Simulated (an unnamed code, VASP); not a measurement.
# TiS2: VASP beside the unnamed code

Wanted: the spread between two codes on one cell, functional and k mesh. The structure shown is the start of the unnamed-code relaxation below; VASP solves that cell, so the two are compared at the walk's first step.

Main program and level: unnamed code; plane waves, with VASP 6.6.1 beside it; PBE with D3(BJ).

## (1) Set-up

Symmetry: P-3m1, No. 164, trigonal system. The conventional cell has a = 3.369 Å, b = 3.369 Å, c = 5.302 Å, α = 90.00°, β = 90.00°, γ = 120.00°. Nearest to S lie 3 Ti at 2.40 Å. Nearest to Ti lie 6 S at 2.40 Å. Farther neighbours and most contacts between anions are not listed.

## (2) the unnamed code: relaxation, PBE with D3(BJ)

The unnamed code runs on its PAW soft_1 files.

The two programs are compared at the cell with which this relaxation starts, whose forces are those of its first step.

The input, input.yaml:

```yaml
crystal:
  lattice:
    - [3.3687691094, 0.0, 0.0]
    - [-1.6843845547, 2.9174396282, 0.0]
    - [0.0, 0.0, 5.3022179837]
  atoms:
    - { symbol: S, position: [0.333333333, 0.666666667, 0.2642929963] }
    - { symbol: S, position: [0.666666667, 0.333333333, 0.7357070037] }
    - { symbol: Ti, position: [0.0, 0.0, 0.0] }
kpoints:
  mp_grid: { grid: [15, 15, 8] }
hamiltonian:
  xc: pbe
  dispersion: d3bj
  pseudopotentials: { kind: paw, paw: { folder: soft_1 } }
scf:
  occupations: { method: methfessel_paxton, width: 0.2 }
output:
  forces: true
  stress: true
  eigenvalues: true
relax:
  adjacent_minimum: "off"
  f_tol: 0.001
  max_steps: 60
  cell: { stress_tol: 0.01, fix: [c, angles] }
```

Run with:

```bash
> dft run input.yaml --threads 4 --pin off --max-ram 10240MiB --backend cpu --events-out ev --progress --plain --runs-dir out
```

Numbers of over 12 decimals in the logs are rounded to 6 here.

Log:

```text
Warning: crystal.symmetry: narrowed to the stabiliser of the fixed cell quantities (relax.cell.fix) — unitary ops 12 → 4. The narrowing is safe, since a smaller group never makes results wrong: the run goes on under it, on as many k-points as the starting group would need, or more. Excluded: 8 operations that would move a fixed cell quantity at a test strain (relax.cell.fix fixes c, alpha, beta, gamma). The cell can leave their symmetry as it relaxes.
Engine: dft, x86_64-unknown-linux-gnu
Pseudopotentials: kind: paw
Pseudopotential: S, paw, valence charge 6, recommended cutoff 420 eV (normal), soft_1/S.paw
Pseudopotential: Ti, paw, valence charge 12, recommended cutoff 420 eV (normal), soft_1/Ti.paw
Functional definition: PBE
  parameter kappa = 0.804
  parameter beta = 0.066725
  exchange = pbe_x(kappa = kappa, mu = beta*pi^2/3)
  correlation = pbe_c(beta = beta)
Crystal: 3 atoms, lattice volume = 52.111 Å³
Basis set: ecut = 420 eV, 1025 PW (Γ), exchange–correlation on 48×48×72 points (8 copies of the dense FFT grid, shifted against one another)
Bands: 16, of which v1, the nominal top of the filled ones, is band 12 counted from 1 (11 counted from 0)
Symmetry: 4 space group operations
k-points: 488 of 1800
Non-local potential: S, projectors of the file, l = 0: 2, l = 1: 2, l = 2: 1
Non-local potential: Ti, projectors of the file, l = 0: 3, l = 1: 2, l = 2: 3, l = 3: 1
PAW form: soft (Blöchl's): semilocal exchange-correlation on the pseudo side does not see the compensation charge
PAW one-centre angular grid: S, 110 points (default); XC on 64 Gauss nodes
PAW one-centre angular grid: Ti, 590 points (default); XC on 64 Gauss nodes
Initial density: superposition of atomic densities (chi_scale 0.1, normalization cell, long waves kept (reshape's long-wave potential 0.04 eV rms))
Initial wavefunctions: pseudopotential atomic-orbital guess
Functional: x = pbe(κ = 0.804, μ = 0.219515), c = pbe(β = 0.066725)
SCF iter   1: F=—  HF=-4310.506030 eV  |F-HF|=—  |Δ(HF+E_count)|=         —  Δρ=9.16e-2  dr2=1.31e1  ethr=3.10e-3  ⟨swp⟩=5.4  Hψ=41753  notcnv=0
preconditioner: auto → Kerker (q_TF=auto, 2.398 Å⁻¹)  [metal: Δε(μ)=0.019 eV  Ē_g=6.636 eV  σ=0.200 eV  W_gap=0.08  n_scr=10 (ndim 8)  ℏωp=20.6 eV  f_vac=0.000  D(μ)=1.36/eV (n_scr^D=8)]
SCF iter   2: F=—  HF=-4309.435328 eV  |F-HF|=—  |Δ(HF+E_count)|=    1.07e0  S|Δr|=    0.00e0  Δρ=4.77e-2  dr2=4.31e0  ethr=3.10e-3  ⟨swp⟩=2.7  Hψ=13856  notcnv=0
SCF iter   3: F=—  HF=-4308.837383 eV  |F-HF|=—  |Δ(HF+E_count)|=   5.98e-1  S|Δr|=    0.00e0  Δρ=9.45e-3  dr2=1.33e-1  ethr=3.10e-3  ⟨swp⟩=3.1  Hψ=13546  notcnv=0  defer=3
SCF iter   4: F=—  HF=-4308.820298 eV  |F-HF|=—  |Δ(HF+E_count)|=   1.71e-2  S|Δr|=    0.00e0  Δρ=3.51e-3  dr2=9.08e-3  ethr=5.55e-4  ⟨swp⟩=1.6  Hψ=11543  notcnv=0
SCF iter   5: F=—  HF=-4308.821206 eV  |F-HF|=—  |Δ(HF+E_count)|=   9.09e-4  S|Δr|=    0.00e0  Δρ=1.32e-3  dr2=1.29e-3  ethr=3.78e-5  ⟨swp⟩=2.0  Hψ=10811  notcnv=0
SCF iter   6: F=—  HF=-4308.821557 eV  |F-HF|=—  |Δ(HF+E_count)|=   3.51e-4  S|Δr|=    0.00e0  Δρ=3.46e-4  dr2=8.41e-5  ethr=5.36e-6  ⟨swp⟩=2.0  Hψ=10753  notcnv=0
SCF iter   7: F=—  HF=-4308.821551 eV  |F-HF|=—  |Δ(HF+E_count)|=   5.63e-6  S|Δr|=    0.00e0  Δρ=7.70e-5  dr2=4.28e-6  ethr=3.50e-7  ⟨swp⟩=2.8  Hψ=14037  notcnv=0
SCF iter   8: F=—  HF=-4308.821555 eV  |F-HF|=—  |Δ(HF+E_count)|=   3.73e-6  S|Δr|=    0.00e0  Δρ=2.06e-5  dr2=2.73e-7  ethr=1.78e-8  ⟨swp⟩=2.1  Hψ=11352  notcnv=0
SCF iter   9: F=-4308.821555 eV  HF=-4308.821555 eV  |F-HF|=1.51e-8  |Δ(HF+E_count)|=   1.72e-7  S|Δr|=    0.00e0  Δρ=6.32e-6  dr2=2.86e-8  ethr=4.17e-10  ⟨swp⟩=7.0  Hψ=38694  notcnv=0
SCF 1 converged in 9 iterations: F = -4308.821555 eV  dr2 = 2.86e-8
  greatest PAW one-centre occupation: 0.999 electrons in one spin orbital (limit 2), on the Ti atom at site 2 (counted from 0), in its partial waves of l = 0
relax step   1: F+E_penalty+E_count = -4308.82155539 eV  Δ(F+E_penalty+E_count) = +0.000e0 eV  max|allowed force component| = 1.596e-1 eV/Å  Δτ_max = 0.0000 Å  P = +1.931 GPa  Ω = 52.111 Å³  fix = [c, alpha, beta, gamma]  reactions: c +4.155 GPa; alpha -0.000, beta +0.000, gamma -0.000 GPa/rad  (9 SCF iters, dr2 threshold 1.00e-7 eV, accepted)
[...]
relax step   3: F+E_penalty+E_count = -4308.82333844 eV  Δ(F+E_penalty+E_count) = -3.880e-4 eV  max|allowed force component| = 1.102e-3 eV/Å  Δτ_max = 0.0058 Å  P = +1.064 GPa  Ω = 52.205 Å³  energy of the carried Pulay correction = -2.082e-5 eV  fix = [c, alpha, beta, gamma]  reactions: c +3.108 GPa; alpha +0.000, beta -0.000, gamma +0.000 GPa/rad  (5 SCF iters, dr2 threshold 1.55e-7 eV, accepted)
[...]
relax step   4: F+E_penalty+E_count = -4308.82333649 eV  Δ(F+E_penalty+E_count) = +1.948e-6 eV  max|allowed force component| = 2.540e-4 eV/Å  Δτ_max = 0.0002 Å  P = +1.033 GPa  Ω = 52.225 Å³  energy of the carried Pulay correction = -2.533e-5 eV  fix = [c, alpha, beta, gamma]  reactions: c +3.093 GPa; alpha +0.000, beta -0.000, gamma +0.000 GPa/rad  (5 SCF iters, dr2 threshold 4.37e-9 eV, accepted)
[...]
relax step   5: F+E_penalty+E_count = -4308.82336372 eV  Δ(F+E_penalty+E_count) = -2.722e-5 eV  max|allowed force component| = 2.353e-4 eV/Å  Δτ_max = 0.0000 Å  P = +1.032 GPa  Ω = 52.225 Å³  fix = [c, alpha, beta, gamma]  reactions: c +3.092 GPa; alpha +0.000, beta -0.000, gamma +0.000 GPa/rad  stress off target by 2.22e-3 GPa on what of the cell is left free  SCF on the basis re-selected at this cell (its energy is not comparable with the rows above)  (7 SCF iters)
basis re-selected at this cell: Δ(F+E_penalty+E_count) = -2.722e-5 eV, ΔP = -0.001 GPa vs the last step (what re-selecting the basis moved, of the pressure what is left beyond the Pulay correction that the steps carried, after the strain that the cell walked since its last selection, with what the two solves' SCF thresholds leave and, on support functions, any second-order correction that the steps lacked; it is no m [...]
SCF converged after 7 iterations
Stability not checked: this state was not tested for a lower state beside it, because cold or Methfessel-Paxton smearing, or corrected tetrahedra, fill the levels in a way that the test cannot read (fill_not_monotonic; see scf.lower_state_search)
Free energy (F): -4308.823364 eV
Harris-Foulkes:  -4308.823364 eV  (|F-HF|=9.09e-13)
Internal energy: -4308.825468 eV  (E = F + TS)
E sigma→0 (E₀):  -4308.823890 eV
Entropy (-TS):   0.002105 eV (0.702 meV/atom)
Fermi energy:    9.201445 eV
--- Per-component energies (eV) ---
  E_band       = -183.939403
  E_kinetic    = 492.568314
  E_local      = -1459.342982  (includes V_loc(G=0)·N_el)
  E_nonlocal   = 128.351592
  E_hartree    = 579.076662
  E_xc         = -295.267310
  E_vxc        = -312.647881  (∫ρ·V_xc dr)
  E_paw        = -2258.043066  (= ΣΔE_a)
  E_vpaw       = -191.021704  (= ΣTr[D̂ρ^β])
  E_aug_tail   = -0.000074  (compensation charges beyond the density's cutoff)
  E_ewald      = -1494.893134
  E_disp       = -1.275470  (pairwise vdW)
  E_smearing   = 0.002105  (= −TS)
  E_closure    = -0.000000  (closes the sum)
  Σ components = -4308.823364   (vs F -4308.823364, Δ=0.00e0)
--- Forces (eV/Å), atoms counted from 1 ---
  atom   1  S      0.00000000    -0.00000000     0.00023525
  atom   2  S     -0.00000000     0.00000000    -0.00023525
  atom   3  Ti     0.00000000     0.00000000     0.00000000
  max |Σ_I F_I| component: 2.71e-20 eV/Å
--- Stress (GPa, compression-positive) ---
        0.002217      -0.000000       0.000000
       -0.000000       0.002217      -0.000000
        0.000000      -0.000000       3.091759
  P = ⅓ Tr σ = 1.0321 GPa (10.321 kbar)
--- Band table (eV; the first three rows and the last of 488) ---
  k-point 0: bands = [... 8 lower, 6.2465, 9.2828, 9.2828, 9.6690, 9.6897, 9.6897, 10.1125, 12.5304]
  k-point 1: bands = [... 8 lower, 6.2607, 9.0939, 9.2205, 9.2205, 9.6857, 9.6857, 10.4277, 12.6209]
  k-point 2: bands = [... 8 lower, 6.2961, 8.1555, 9.0807, 9.0807, 9.6716, 9.6716, 10.6802, 12.8387]
  k-point 487: bands = [... 8 lower, 6.1427, 6.3647, 6.4455, 7.3894, 9.3757, 10.7923, 11.1968, 13.1214]
--- Relaxed structure (4 steps of the walk, 4 accepted, 1 SCFs on fresh bases) ---
  F+E_penalty+E_count = -4308.82336372 eV   max|allowed force component| = 2.353e-4 eV/Å   (the final SCF, on the basis selected at the relaxed cell)
  cell:  # Å, volume = 52.2248 Å³
    - [3.372440, -5.280673257641942e-19, 0]
    - [-1.686220, 2.920618, 0]
    - [0, 0, 5.3022179837]
  atoms:
    - { symbol: S, position: [0.333333, 0.666667, 0.266088] }
    - { symbol: S, position: [0.666667, 0.333333, 0.733912] }
    - { symbol: Ti, position: [0, 0, 0] }
```

It took 63 s on 4 threads of Intel Xeon at 2.50GHz (Skylake/Cascade Lake), shared host; peak memory 0.71 GiB.

Reading the cycles: dr2 is the Hartree energy of the density residual (eV), the measure of convergence; HF is the Harris–Foulkes estimate of the energy, which meets the free energy F at convergence.

## (3) VASP: single point, PBE with D3(BJ), start cell, pair 1

The same cell, functional, mesh and smearing now go to VASP, with its own data sets.

Lines of VASP's logs that name or quote its potential files are left out.

The input, INCAR:

```
SYSTEM = TiS2
PREC = Accurate
ENCUT = 400
EDIFF = 1E-06
NELM = 120
ISMEAR = 1
SIGMA = 0.2
LREAL = .FALSE.
ALGO = Normal
GGA = PE
IVDW = 12
NBANDS = 18
LASPH = .TRUE.
LORBIT = 11
LWAVE = .FALSE.
LCHARG = .FALSE.
ISIF = 2
GGA_COMPAT = .FALSE.
KPAR = 2
```

The input, POSCAR:

```
TiS2
1.0
    3.3687690000      0.0000000000      0.0000000000
   -1.6843850000      2.9174400000      0.0000000000
    0.0000000000      0.0000000000      5.3022180000
S Ti
2 1
Direct
    0.3333334323      0.6666666667      0.2642929808
    0.6666668646      0.3333333333      0.7357070192
    0.0000000000      0.0000000000      0.0000000000
```

The input, KPOINTS:

```
Automatic mesh
0
Gamma
15 15 8
0 0 0
```

The projector-augmented-wave data sets are S and Ti_sv (PBE family, release 64).

Run with:

```bash
> mpirun -np 2 vasp_std
```

Log:

```text
[banner, memory and clock lines left out]
running    2 mpi-ranks, on    1 nodes
 distrk:  each k-point on    1 cores,    2 groups
 distr:  one band on    1 cores,    1 groups

 POSCAR found type information on POSCAR S Ti
 POSCAR found :  2 types and       3 ions
 LDA part: xc-table for (Slater+PW92), standard interpolation
 POSCAR, INCAR and KPOINTS ok, starting setup
 FFT: planning ... GRIDC
 FFT: planning ... GRID_SOFT
 FFT: planning ... GRID
 WAVECAR not read
 entering main loop
       N       E                     dE             d eps       ncg     rms          rms(c)
DAV:   1     0.187697888434E+03    0.18770E+03   -0.10292E+04  6912   0.114E+03
DAV:   2    -0.512120070450E+01   -0.19282E+03   -0.18754E+03  7384   0.320E+02
DAV:   3    -0.227152238165E+02   -0.17594E+02   -0.17260E+02  9748   0.948E+01
DAV:   4    -0.233207548693E+02   -0.60553E+00   -0.60456E+00  9110   0.164E+01
DAV:   5    -0.233389463243E+02   -0.18191E-01   -0.18186E-01 10138   0.267E+00    0.152E+01
DAV:   6    -0.208059471906E+02    0.25330E+01   -0.29772E+01  8434   0.462E+01    0.106E+01
DAV:   7    -0.200460194134E+02    0.75993E+00   -0.15486E+01  8754   0.295E+01    0.617E+00
DAV:   8    -0.198555157172E+02    0.19050E+00   -0.28247E+00  8226   0.138E+01    0.267E+00
DAV:   9    -0.197992482886E+02    0.56267E-01   -0.44685E-01  8544   0.542E+00    0.619E-01
DAV:  10    -0.197999793608E+02   -0.73107E-03   -0.16481E-02  7878   0.101E+00    0.329E-01
DAV:  11    -0.198012646585E+02   -0.12853E-02   -0.69036E-03 10410   0.581E-01    0.328E-01
DAV:  12    -0.197999321143E+02    0.13325E-02   -0.54402E-03  9662   0.529E-01    0.797E-02
DAV:  13    -0.197999548647E+02   -0.22750E-04   -0.15200E-04  7684   0.937E-02    0.493E-02
DAV:  14    -0.197999386195E+02    0.16245E-04   -0.58760E-05  9126   0.501E-02    0.965E-03
DAV:  15    -0.197999388867E+02   -0.26723E-06   -0.14488E-06  5024   0.105E-02
   1 F= -.21077622E+02 E0= -.21078350E+02  d E =0.218569E-02
```

Hardware: 2 MPI ranks of Intel Xeon Platinum 8488C (Sapphire Rapids), shared host.

OUTCAR, selected parts (step 3):

```text
ion  position               nearest neighbor table
   1  0.333  0.667  0.264-   3 2.40   3 2.40   3 2.40
   2  0.667  0.333  0.736-   3 2.40   3 2.40   3 2.40
   3  0.000  0.000  0.000-   2 2.40   1 2.40   1 2.40   2 2.40   1 2.40   2 2.40

  LATTYP: Found a hexagonal cell.
 ALAT       =     3.3687690000
 C/A-ratio  =     1.5739333863

 Subroutine GETGRP returns: Found 12 space group operations
 (whereof 12 operations were pure point group operations)

The static configuration has the point symmetry D_3d.

 Found    192 irreducible k-points:

   k-points           NKPTS =    192   k-points in BZ     NKDIM =    192   number of bands    NBANDS=     18

   dimension x,y,z NGX =    24 NGY =   24 NGZ =   36
   dimension x,y,z NGXF=    48 NGYF=   48 NGZF=   72

   ENCUT  =  400.0 eV  29.40 Ry    5.42 a.u.   5.49  5.49  8.65*2*pi/ulx,y,z

   NELECT =      24.0000    total number of electrons

 k-points in reciprocal lattice and weights: Automatic mesh
   0.00000000  0.00000000  0.00000000       0.001
   0.06666667  0.00000000  0.00000000       0.003
   0.13333333  0.00000000  0.00000000       0.003
   0.20000000  0.00000000  0.00000000       0.003
   0.26666667  0.00000000  0.00000000       0.003
   0.33333333  0.00000000  0.00000000       0.003
   0.40000000  0.00000000  0.00000000       0.003
   0.46666667  0.00000000  0.00000000       0.003
   0.06666667  0.06666667  0.00000000       0.003
[...]
0.33333333  0.26666667  0.50000000       0.007
   0.33333333  0.33333333  0.50000000       0.001

 average (electrostatic) potential at core
       1 -84.6797       2 -84.6797       3 -75.0233

 E-fermi :   6.6423

 k-point     1 :       0.0000    0.0000    0.0000
  band No.  band energies     occupation
    ...
      5      -7.6196      2.00000
      6      -5.4090      2.00000
      7       0.7210      2.00000
      8       3.6499      2.00000
      9       3.6499      2.00000
     10       6.7175      0.41062
     11       6.7175      0.41061
     12       7.0850     -0.00755
     13       7.1198     -0.00377
     14       7.1198     -0.00377
    ...

 k-point     2 :       0.0667    0.0000    0.0000
  band No.  band energies     occupation
    ...
      7       0.7905      2.00000
      8       3.5627      2.00000
      9       3.6704      2.00000
     10       6.1796      2.00512
     11       6.3866      2.07010
     12       7.0070     -0.02707
     13       7.2780     -0.00007
     14       7.4195     -0.00000
     15       7.6752     -0.00000
     16       9.9581     -0.00000
    ...

 k-point     3 :       0.1333    0.0000    0.0000
  band No.  band energies     occupation
    ...
      7       0.9944      2.00000
      8       3.3403      2.00000
      9       3.7263      2.00000
     10       5.2656      2.00000
     11       5.9326      2.00001
     12       6.7248      0.36317
     13       7.2627     -0.00010
     14       7.7685     -0.00000
     15       7.9116     -0.00000
     16       9.9641     -0.00000
    ...

 Edisp (eV)   -1.27768

  Total       0.19994     0.19994     1.32152    -0.00000    -0.00000     0.00000
  in kB       6.14738     6.14738    40.63064    -0.00000    -0.00000     0.00000
  external pressure =       17.64 kB  Pullay stress =        0.00 kB

  energy-cutoff  :      400.00
  volume of cell :       52.11
      direct lattice vectors                 reciprocal lattice vectors
     3.368769000  0.000000000  0.000000000     0.296844337  0.171383181  0.000000000
    -1.684385000  2.917440000  0.000000000     0.000000000  0.342766261  0.000000000
     0.000000000  0.000000000  5.302218000     0.000000000  0.000000000  0.188600318

 POSITION                                       TOTAL-FORCE (eV/Angst)
 -----------------------------------------------------------------------------------
      0.00000      1.94496      1.40134         0.000000     -0.000000      0.170866
      1.68439      0.97248      3.90088        -0.000000      0.000000     -0.170866
      0.00000      0.00000      0.00000        -0.000000      0.000000      0.000000
 -----------------------------------------------------------------------------------
    total drift:                               -0.000483     -0.000000     -0.000000

  FREE ENERGIE OF THE ION-ELECTRON SYSTEM (eV)
  ---------------------------------------------------
  free  energy   TOTEN  =       -21.0776218517 eV

  energy  without entropy=      -21.0798075445  energy(sigma->0) =      -21.07835042

 total charge
# of ion       s       p       d       tot
------------------------------------------
    1        1.358   2.385   0.000   3.743
    2        1.358   2.385   0.000   3.743
    3        2.192   6.206   1.848  10.245
--------------------------------------------------
tot          4.907  10.976   1.848  17.731

[... 3 further parts left out ...]
```

This run has no spin polarisation, so a moment on Ti, if there is one, isn't seen.

## (4) Comparison

Known differences besides the potentials themselves: the cutoff is 420 eV in the unnamed code and 400 eV in VASP. Total energies have different zeros and are not compared.

Forces (eV/Å; atoms numbered as in POSCAR):

```csv
atom,"unnamed code x, y, z","VASP x, y, z"
S1,"0.000, 0.000, 0.160","0.000, 0.000, 0.171"
S2,"0.000, 0.000, -0.160","0.000, 0.000, -0.171"
Ti3,"0.000, 0.000, 0.000","0.000, 0.000, 0.000"
```

The forces differ by 5.3 meV/Å r.m.s., which is 6.6 % of the r.m.s. force of 0.081 eV/Å (both taken over all components).

## (5) the unnamed code: relaxation, PBE with D3(BJ)

The two programs are compared at the cell with which this relaxation starts, whose forces are those of its first step. The cell compared in this pair holds 52.55 Å³, against 52.11 Å³ for the pair before.

The structure compared here is the start of the unnamed-code relaxation; VASP solves that cell, so the two are compared at the walk's first step.

input.yaml, the sections that differ from step 2:

```yaml
crystal:
  lattice:
    - [3.3655873992, 0.0, 0.0]
    - [-1.6827936996, 2.9146841863, 0.0]
    - [0.0, 0.0, 5.357449421]
  atoms:
    - { symbol: S, position: [0.3333333327, 0.6666666673, 0.262429105] }
    - { symbol: S, position: [0.6666666673, 0.3333333327, 0.737570895] }
    - { symbol: Ti, position: [0.0, 0.0, 0.0] }
# kpoints, hamiltonian, scf, output, relax: as in step 2
```

Run with:

```bash
> dft run input.yaml --threads 4 --pin off --max-ram 10240MiB --backend cpu --events-out ev --progress --plain --runs-dir out
```

Log:

```text
[...]
Crystal: 3 atoms, lattice volume = 52.555 Å³
Basis set: ecut = 420 eV, 1061 PW (Γ), exchange–correlation on 48×48×72 points (8 copies of the dense FFT grid, shifted against one another)
Bands: 16, of which v1, the nominal top of the filled ones, is band 12 counted from 1 (11 counted from 0)
Symmetry: 4 space group operations
k-points: 488 of 1800
[...]
--- Relaxed structure (4 steps of the walk, 4 accepted, 1 SCFs on fresh bases) ---
[...]
cell:  # Å, volume = 52.6540 Å³
    - [3.368769, -2.0237412106213397e-19, 0]
    - [-1.684385, 2.917440, 0]
    - [0, 0, 5.357449421]
  atoms:
    - { symbol: S, position: [0.333333, 0.666667, 0.264293] }
    - { symbol: S, position: [0.666667, 0.333333, 0.735707] }
    - { symbol: Ti, position: [0, 0, 0] }
[key lines of the parts left out:]
SCF converged after 7 iterations
Free energy (F): -4308.832226 eV
Fermi energy:    9.056737 eV
P = ⅓ Tr σ = 0.7203 GPa (7.203 kbar)
```

The job ended after 63 s (4 threads of Intel Xeon at 2.50GHz (Skylake/Cascade Lake), shared host; peak memory 0.71 GiB).

[end of part 1 of 2]

[Lines on the potential files, build, host, timing and source positions are cut from VASP's logs without a mark.]

[Logs are printed without paths, hosts, clocks, repeated set-up lines and the standing remarks that a program may print on its own settings, such as how far it seeks lower states.]

[Hosts, paths, dates, database ids (printed as entryN), source tags and the programs' standing remarks are cut or masked in the printed files.]

[VASP runs that did not converge can be left out without a line of their own.]
